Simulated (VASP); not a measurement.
# Al14SiN16 (a cell with a defect) in VASP: further runs

Aim: see how the results for Al14SiN16 (a cell with a defect) move with the level of theory and the settings. Levels: PBE, LDA, r2SCAN. Tasks: single point.

Program: VASP 6.6.1. These are calculated values, not measurements. Logs are shortened: lines on timing, memory, paths and dates and some standing lists are left out, and cuts for length are marked.

### 1 The cell of the first run

The cell holds a defect, 31 atoms: a = 6.260 Å, b = 6.260 Å, c = 10.035 Å, α = 90.00°, β = 90.00°, γ = 120.00°.

### 2 Single point, PBE

Contents of INCAR:

```
PREC = Accurate ; ENCUT = 520
EDIFF = 1E-6 ; ISMEAR = -1
SIGMA = 0.01 ; LREAL = Auto
LASPH = T ; NELM = 120
ALGO = Normal ; ISIF = 2
LWAVE = F ; LCHARG = F
GGA = PE ; NELECT = 128.0
NBANDS = 84 ; GGA_COMPAT = F
```

Contents of KPOINTS:

```
Automatic mesh
0
Gamma
  1 1 1
  0.25 0.25 0.25
```

Contents of POSCAR:

```
Al14SiN16
1.0
    6.2595139100      0.0000000600      0.0000000000
   -3.1297570100      5.4208980300      0.0000000000
    0.0000000000      0.0000000000     10.0348065900
Si N Al
1 16 14
Direct
    0.1648507258      0.3287700636      0.4235671073
    0.3202348310      0.1773097327      0.4575127541
    0.1584901688      0.3353654654      0.2177802811
    0.3418260336      0.1617029088      0.9345961894
    0.1692991612      0.3353488628      0.6872741331
    0.3204715489      0.6643937888      0.4347563614
    0.1554556251      0.8188423700      0.1814443541
    0.3399613878      0.6539287328      0.9420421724
    0.1717548388      0.8306180940      0.6863933986
    0.8296394745      0.1726961004      0.4342709509
    0.6773181195      0.3394443041      0.1803559425
    0.8487120251      0.1611089056      0.9418357908
    0.6736832006      0.3316974327      0.6863639013
    0.8240523779      0.6717969846      0.4366545544
    0.6652774916      0.8270823276      0.1865576564
    0.8413197438      0.6621186987      0.9323992362
    0.6692611282      0.8334657717      0.6869556417
    0.3326365991      0.1717303987      0.7421966665
    0.1831727991      0.3186409299      1.0212329364
    0.3297557641      0.6817084475      0.2382566100
    0.1569300364      0.8412390282      0.4954949510
    0.3303664749      0.6560584539      0.7490708398
    0.1765788939      0.8287787309      1.0016198030
    0.8118309120      0.1628049350      0.2372374573
    0.6564368437      0.3397671291      0.4954726287
    0.8484907291      0.1727621409      0.7485381938
    0.6755763890      0.3264064274      1.0003228174
    0.8348153534      0.6590068528      0.2396823475
    0.6602366137      0.8334500917      0.4981366562
    0.8380131313      0.6660638016      0.7458332089
    0.6757312887      0.8246561612      0.9970018764
```

Potentials or basis: VASP PAW PBE potentials, release 64 (Si, N, Al).

Started as:

```
$ cat potpaw_PBE.64/Si/POTCAR potpaw_PBE.64/N/POTCAR potpaw_PBE.64/Al/POTCAR > POTCAR
$ mpirun -np 1 vasp_std > vasp.out
```

OUTCAR:

```text
PREC = Accurate
   ENCUT = 520
   EDIFF = 1E-6
   ISMEAR = -1
   LREAL = Auto
   LASPH = T
   NELM = 120
   ISIF = 2
   GGA = PE
   NELECT = 128.0

 ion  position               nearest neighbor table
   1  0.165  0.329  0.424-   2 1.70  10 1.82   6 1.82   3 2.07  20 2.67  24 2.68  21 3.11  25 3.13
                            29 3.22  29 3.22
   2  0.320  0.177  0.458-   1 1.70  21 1.86  25 1.86
   3  0.158  0.335  0.218-  20 1.89  24 1.89  19 1.99   1 2.07
   4  0.342  0.162  0.935-  19 1.92  27 1.93  23 1.93  18 1.93
   5  0.169  0.335  0.687-  26 1.84  22 1.85  18 1.86
   6  0.320  0.664  0.435-   1 1.82  21 1.94  29 1.95  20 1.97
   7  0.155  0.819  0.181-  20 1.79  23 1.81  28 1.83
   8  0.340  0.654  0.942-  31 1.90  23 1.93  22 1.94  19 1.98
   9  0.172  0.831  0.686-  30 1.91  22 1.91  21 1.92  18 1.93
  10  0.830  0.173  0.434-   1 1.82  25 1.94  29 1.95  24 1.98
  11  0.677  0.339  0.180-  24 1.79  27 1.81  28 1.83
  12  0.849  0.161  0.942-  31 1.91  27 1.93  26 1.94  19 1.98
  13  0.674  0.332  0.686-  30 1.91  26 1.91  25 1.92  18 1.93
  14  0.824  0.672  0.437-  29 1.87  25 1.89  21 1.90  28 1.98
  15  0.665  0.827  0.187-  24 1.89  20 1.90  31 1.90  28 1.91
  16  0.841  0.662  0.932-  30 1.87  31 1.89  27 1.94  23 1.95
[... 15 lines left out ...]
  25  0.656  0.340  0.495-   2 1.86  14 1.89  13 1.92  10 1.94  18 3.04  30 3.07  29 3.08  28 3.10
                            21 3.12   1 3.13  21 3.14  24 3.16  29 3.18  26 3.20
  26  0.848  0.173  0.749-   5 1.84  13 1.91  12 1.94  17 1.94  22 3.02  18 3.03  27 3.09  29 3.12
                            30 3.12  31 3.13  30 3.14  25 3.20  18 3.23  22 3.24  19 3.29
  27  0.676  0.326  0.000-  11 1.81   4 1.93  12 1.93  16 1.94  24 2.88  28 3.00  19 3.07  26 3.09
                            31 3.12  23 3.12  23 3.14  31 3.14  30 3.15  18 3.19  19 3.21
  28  0.835  0.659  0.240-  11 1.83   7 1.83  15 1.91  14 1.98  27 3.00  31 3.00  23 3.02  20 3.03
                            24 3.04  25 3.10  21 3.11  29 3.21  24 3.23  20 3.23
  29  0.660  0.833  0.498-  14 1.87  17 1.90  10 1.95   6 1.95  25 3.08  21 3.09  22 3.09  30 3.11
                            26 3.12  20 3.17  24 3.17  21 3.18  25 3.18  28 3.21   1 3.22   1 3.22
  30  0.838  0.666  0.746-  16 1.87   9 1.91  13 1.91  17 1.92  21 3.05  31 3.06  25 3.07  29 3.11
                            22 3.11  26 3.12  18 3.13  18 3.13  26 3.14  22 3.15  27 3.15  23 3.16
  31  0.676  0.825  0.997-  16 1.89   8 1.90  15 1.90  12 1.91  28 3.00  24 3.04  30 3.06  20 3.07
                            22 3.11  27 3.12  23 3.12  26 3.13  19 3.14  23 3.14  27 3.14  19 3.14

  LATTYP: Found a hexagonal cell.
 ALAT       =     6.2595139100
 C/A-ratio  =     1.6031287308

  Lattice vectors:

 A1 = (   6.2595139100,   0.0000000600,   0.0000000000)
 A2 = (  -3.1297570100,   5.4208980300,   0.0000000000)
 A3 = (   0.0000000000,   0.0000000000,  10.0348065900)

Analysis of symmetry for initial positions (statically):
=====================================================================
 Subroutine PRICEL returns:
 Original cell was already a primitive cell.

 Routine SETGRP: Setting up the symmetry group for a
 hexagonal supercell.

 Subroutine GETGRP returns: Found  1 space group operations
 (whereof  1 operations were pure point group operations)
 out of a pool of 24 trial point group operations.

The static configuration has the point symmetry C_1 .

Analysis of symmetry for dynamics (positions and initial velocities):
=====================================================================
 Subroutine PRICEL returns:
 Original cell was already a primitive cell.

 Routine SETGRP: Setting up the symmetry group for a
 hexagonal supercell.

 Subroutine GETGRP returns: Found  1 space group operations
 (whereof  1 operations were pure point group operations)
 out of a pool of 24 trial point group operations.

The dynamic configuration has the point symmetry C_1 .

 Subroutine INISYM returns: Found  1 space group operations
 (whereof  1 operations are pure point group operations),
 and found     1 'primitive' translations

----------------------------------------------------------------------------------------

                                     Primitive cell

  volume of cell :     340.5029

  direct lattice vectors                    reciprocal lattice vectors
     6.259513910  0.000000060  0.000000000     0.159756813  0.092235641  0.000000000
    -3.129757010  5.420898030  0.000000000    -0.000000002  0.184471279  0.000000000
     0.000000000  0.000000000 10.034806590     0.000000000  0.000000000  0.099653141

[... 71 lines left out ...]

 KPOINTS: Automatic mesh

Automatic generation of k-mesh.
 Grid dimensions read from file:
 generate k-points for:    1    1    1

 Generating k-lattice:

  Cartesian coordinates                     Fractional coordinates (reciprocal lattice)
     0.159756813  0.092235641  0.000000000     1.000000000  0.000000000  0.000000000
    -0.000000002  0.184471279  0.000000000     0.000000000  1.000000000  0.000000000
     0.000000000  0.000000000  0.099653141     0.000000000  0.000000000  1.000000000

  Length of vectors
     0.184471279  0.184471279  0.099653141

  Shift w.r.t. Gamma in fractional coordinates (k-lattice)
     0.250000000  0.250000000  0.250000000

 Subroutine IBZKPT returns following result:
 ===========================================

 Found      6 irreducible k-points:

 Following reciprocal coordinates:
            Coordinates               Weight
  0.250000  0.250000  0.250000      2.000000
 -0.250000  0.500000  0.250000      2.000000
  0.500000  0.250000  0.250000      2.000000
 -0.250000 -0.250000  0.250000      2.000000
  0.250000  0.500000  0.250000      2.000000
  0.500000 -0.250000  0.250000      2.000000
   k-points           NKPTS =      6   k-points in BZ     NKDIM =      6   number of bands    NBANDS=     84
   number of dos      NEDOS =    301   number of ions     NIONS =     31
   total plane-waves  NPLWV = 184320
   dimension x,y,z NGX =    48 NGY =   48 NGZ =   80
   dimension x,y,z NGXF=    96 NGYF=   96 NGZF=  160
   ions per type =               1  16  14
   NGX,Y,Z   is equivalent  to a cutoff of  12.75, 12.75, 13.25 a.u.
   NGXF,Y,Z  is equivalent  to a cutoff of  25.50, 25.50, 26.51 a.u.
 SYSTEM =  unknown system
   PREC   = accura    normal or accurate (medium, high low for compatibility)
   ISTART =      0    job   : 0-new  1-cont  2-samecut
   ICHARG =      2    charge: 1-file 2-atom 10-const
   ISPIN  =      1    spin polarized calculation?
   LNONCOLLINEAR =      F non collinear calculations
   LSORBIT =      F    spin-orbit coupling
   LASPH  =      T    aspherical Exc in radial PAW
   ENCUT  =  520.0 eV  38.22 Ry    6.18 a.u.  11.64 11.64 18.66*2*pi/ulx,y,z
   NELM   =    120;   NELMIN=  2; NELMDL= -5     # of ELM steps
   EDIFF  = 0.1E-05   stopping-criterion for ELM
   LREAL  =      T    real-space projection
   EDIFFG = 0.1E-04   stopping-criterion for IOM
   NSW    =      0    number of steps for IOM
   IBRION =     -1    ionic relax: 0-MD 1-quasi-New 2-CG
   NFREE  =      0    steps in history (QN), initial steepest desc. (CG)
   ISIF   =      2    stress and relaxation
   ISYM   =      2    0-nonsym 1-usesym 2-fastsym
   POTIM  = 0.5000    time-step for ionic-motion
   TEBEG  =    0.0;   TEEND  =   0.0 temperature during run
   PSTRESS=    0.0 pullay stress
   NELECT =     128.0000    total number of electrons
   NUPDOWN=      -1.0000    fix difference up-down
   EMIN   =  10.00;   EMAX   =-10.00  energy-range for DOS
   EFERMI =   0.00;   METHOD = LEGACY
   ISMEAR =    -1;   SIGMA  =   0.01  broadening in eV -4-tet -1-fermi 0-gaus
   EFERMI_NEDOS =   21; number of points for ismear=-14 and -15
   IALGO  =     38    algorithm
   IMIX   =      4    mixing-type and parameters
     AMIX     =   0.40;   BMIX     =  1.00
     AMIX_MAG =   1.60;   BMIX_MAG =  1.00
  volume/ion in A,a.u.               =      10.98        74.12
  Fermi-wavevector in a.u.,A,eV,Ry     =   1.181511  2.232733 18.993310  1.395969
  Thomas-Fermi vector in A             =   2.317783
   LORBIT       =      0    0 simple, 1 ext, 2 COOP (PROOUT), +10 PAW based schemes
   GGA     = PE    functional components
   LHFCALC =     F    Hartree Fock is set to
   AEXX    =    0.0000 exact exchange contribution
   IVDW    =     0    specifies the selected vdW correction
   LEPSILON=     F    determine dielectric tensor
   LRPA    =     F    only Hartree local field effects (RPA)
 non-spin polarized calculation
  energy-cutoff  :      520.00
  volume of cell :      340.50
 maximum number of plane-waves:      9148
 NGX is ok and might be reduce to    48
   NGX = 23   NGY = 23   NGZ = 37

 number of electron     128.0000003 magnetization

 Free energy of the ion-electron system (eV)
  ---------------------------------------------------
  ext. energy  EPLUGINS =         0.00000000
  ---------------------------------------------------
  free energy    TOTEN  =      -216.44379947 eV

  energy without entropy =     -216.44379947  energy(sigma->0) =     -216.44379947

 E-fermi :   7.1274     XC(G=0): -10.7508

 val. band max:        6.8559123232   @ k =   0.2500   0.5000   0.2500
 cond. band min:      10.5982251647   @ k =  -0.2500   0.5000   0.2500
 fundamental gap:      3.7423128415
 Fermi energy:         7.1273585319

 k-point     1 :       0.2500    0.2500    0.2500
  band No.  band energies     occupation
      1      -9.6501      2.00000
      2      -9.1298      2.00000
      3      -8.7604      2.00000
      4      -8.5358      2.00000
      5      -8.2134      2.00000
      6      -8.1509      2.00000
[... 463 lines left out ...]
     75      12.4335      0.00000
     76      12.5826      0.00000
 [bands above 76 left out]

------------------------ aborting loop because EDIFF is reached ----------------------------------------

  FORCE on cell =-STRESS in cart. coord.  units (eV):
  Direction    XX          YY          ZZ          XY          YZ          ZX
  --------------------------------------------------------------------------------------
  -------------------------------------------------------------------------------------
  Total       13.3684415     12.6375829     16.6368159     -0.9216885      0.0767702     -0.2580633
  in kB       62.9028764     59.4639484     78.2816438     -4.3368449      0.3612287     -1.2142721
  external PRESSURE =      66.8828229 kB  Pullay stress =       0.0000000 kB

 VOLUME and BASIS-vectors are now :
 -----------------------------------------------------------------------------
  energy-cutoff  :      520.00
  volume of cell :      340.50
      direct lattice vectors                 reciprocal lattice vectors
     6.259513910  0.000000060  0.000000000     0.159756813  0.092235641  0.000000000
    -3.129757010  5.420898030  0.000000000    -0.000000002  0.184471279  0.000000000
     0.000000000  0.000000000 10.034806590     0.000000000  0.000000000  0.099653141

 POSITION                                       TOTAL-FORCE (eV/Angst)
 -----------------------------------------------------------------------------------
      0.00291      1.78223      4.25041         0.210844     -0.035243     -0.684091
      1.44958      0.96118      4.59105         0.412110     -0.268576     -0.106003
     -0.05754      1.81798      2.18538        -0.181153      0.139760     -0.024391
      1.63357      0.87658      9.37849         0.083578     -0.076219      0.133283
      0.01017      1.81789      6.89666        -0.215053      0.081852      0.319832
     -0.07339      3.60161      4.36270         0.391770     -0.183875     -0.088089
[... 23 lines left out ...]
      3.16094      3.61066      7.48429         0.123294     -0.111384      0.023150
      1.64878      4.47038     10.00472        -0.199493      0.119212      0.055276
 -----------------------------------------------------------------------------------
    total drift:                                0.004956      0.010357     -0.010146

  FREE ENERGIE OF THE ION-ELECTRON SYSTEM (eV)
  ---------------------------------------------------
  free  energy   TOTEN  =      -216.4437994658 eV

  energy  without entropy=     -216.4437994658  energy(sigma->0) =     -216.44379947
```

It took 7 min on 1 thread of Intel Xeon Platinum 8259CL at 2.50GHz (Skylake/Cascade Lake), shared host; peak memory 0.48 GiB.

What came out:

| Quantity | Value |
| --- | --- |
| Free energy | -216.4438 eV |
| Largest force | 0.717 eV/Å |

Forces in eV/Å, atoms in the order of the input:
```
Si   0.211 -0.035 -0.684
N    0.412 -0.269 -0.106
N   -0.181  0.140 -0.024
N    0.084 -0.076  0.133
N   -0.215  0.082  0.320
N    0.392 -0.184 -0.088
N   -0.251  0.174  0.097
N    0.022  0.025 -0.010
N   -0.165  0.047  0.035
N    0.346 -0.175 -0.066
N   -0.290  0.153  0.132
N   -0.023 -0.041 -0.008
N   -0.171  0.081  0.045
N    0.338 -0.174 -0.075
N   -0.179  0.176 -0.152
N    0.030 -0.044  0.045
N   -0.177  0.081  0.030
Al   0.114 -0.097  0.052
Al  -0.202  0.092 -0.128
Al   0.049  0.002  0.029
Al   0.093 -0.103 -0.017
Al   0.086 -0.098  0.046
Al  -0.261  0.119  0.003
Al   0.045  0.035  0.093
Al   0.128 -0.022  0.010
Al   0.075 -0.062  0.047
Al  -0.290  0.120  0.045
Al   0.062  0.000  0.123
Al  -0.007  0.046 -0.005
Al   0.123 -0.111  0.023
Al  -0.199  0.119  0.055
```

Caveat: the k points lie up to 1.16 Å⁻¹ apart; the cell carries a net charge on a neutralising background, which shifts energy and pressure; the cell is charged against a uniform background, so pressure and absolute levels hang on convention.

### 3 Single point, PBE

Contents of INCAR:

```
  PREC = Accurate
  ENCUT = 520
  EDIFF = 1E-6
  ISMEAR = -1
  SIGMA = 0.01
  LREAL = Auto
  LASPH = T
  NELM = 120
  ALGO = Normal
  ISIF = 2
  LWAVE = F
  LCHARG = F
  GGA = PE
  NELECT = 128.0
  NBANDS = 84
  GGA_COMPAT = F
```

KPOINTS is that of step 2.

Contents of POSCAR:

```
Al14SiN16
1.0
    6.2595139100      0.0000000600      0.0000000000
   -3.1297570100      5.4208980300      0.0000000000
    0.0000000000      0.0000000000     10.0348065900
Si N Al
1 16 14
Direct
    0.1679653958      0.3310674689      0.4961777744
    0.3222571224      0.1766552286      0.4625827073
    0.1655395385      0.3338096345      0.1852086518
    0.3301027350      0.1689120465      0.9305299426
    0.1624199951      0.3366587935      0.6790598243
    0.3228680148      0.6516971839      0.4417195250
    0.1623667822      0.8168593037      0.1884218677
    0.3321565389      0.6688996841      0.9341579148
    0.1640518605      0.8286186099      0.6848429951
    0.8474896889      0.1762058507      0.4416830519
    0.6822160309      0.3365241237      0.1884146927
    0.8302250339      0.1669206735      0.9342138203
    0.6702551083      0.3348199781      0.6848818598
    0.8300555231      0.6686257388      0.4377413716
    0.6676380608      0.8313906543      0.1885331803
    0.8304479387      0.6685692906      0.9362581048
    0.6667085885      0.8324840156      0.6850248620
    0.3326103900      0.1663750130      0.7413886788
    0.1673701928      0.3318027714      1.0055244124
    0.3240222727      0.6562215266      0.2387681296
    0.1630168002      0.8376311388      0.4909700008
    0.3316962002      0.6701302921      0.7480492955
    0.1684874763      0.8387455297      1.0079565470
    0.8430841694      0.1750982852      0.2387382336
    0.6612772399      0.3358762608      0.4909763786
    0.8290379588      0.1674298143      0.7480894557
    0.6603288630      0.3305642258      1.0079601345
    0.8376788732      0.6612039057      0.2406293513
    0.6680065530      0.8311106269      0.4954064590
    0.8331279569      0.6658603298      0.7494233130
    0.6655001525      0.8335674154      0.9997305788
```

Potentials or basis: VASP PAW PBE potentials, release 64 (Si, N, Al).

Started as:

```
$ cat potpaw_PBE.64/Si/POTCAR potpaw_PBE.64/N/POTCAR potpaw_PBE.64/Al/POTCAR > POTCAR
$ mpirun -np 1 vasp_std > vasp.out
```

Wall time 7.5 min (1 thread of Intel Xeon Platinum 8259CL at 2.50GHz (Skylake/Cascade Lake), shared host); peak memory 0.47 GiB.

The run converged. Its results:

| Quantity | Value |
| --- | --- |
| Free energy | -217.2980 eV |
| Largest force | 0.265 eV/Å |

Forces on the atoms (eV/Å):
```
Si  -0.177  0.107  0.020
N    0.204 -0.117 -0.051
N   -0.166  0.090  0.039
N    0.176 -0.099 -0.020
N   -0.166  0.097  0.031
N    0.228 -0.066  0.052
N   -0.146  0.115 -0.022
N    0.145 -0.087  0.007
N   -0.192  0.109 -0.012
N    0.160 -0.167  0.054
N   -0.175  0.074 -0.022
N    0.148 -0.080  0.001
N   -0.181  0.120 -0.017
N    0.220 -0.110 -0.097
N   -0.148  0.090  0.034
N    0.153 -0.088 -0.011
N   -0.164  0.090  0.003
Al   0.104 -0.064 -0.001
Al  -0.076  0.042  0.004
Al   0.138 -0.129 -0.001
Al  -0.124  0.037 -0.013
Al   0.099 -0.070  0.004
Al  -0.124  0.037  0.000
Al   0.180 -0.057 -0.002
Al  -0.092  0.081 -0.011
Al   0.104 -0.052  0.004
Al  -0.094  0.086 -0.002
Al   0.104 -0.060  0.024
Al  -0.163  0.090 -0.009
Al   0.111 -0.068  0.011
Al  -0.085  0.050  0.004
```

Levels at points of the mesh, in eV from the Fermi level:
```csv
k point,band 60,band 61,band 62,band 63,band 64,band 65,band 66,band 67,band 68,band 69
"(0.25, 0.25, 0.25)",-2.33,-2.14,-1.79,-0.88,-0.25,3.15,3.43,3.70,3.73,3.90
```

Caveat: the k points lie up to 1.16 Å⁻¹ apart; the cell carries a net charge on a neutralising background, which shifts energy and pressure; the cell is charged against a uniform background, so pressure and absolute levels hang on convention.

[end of part 1 of 3]
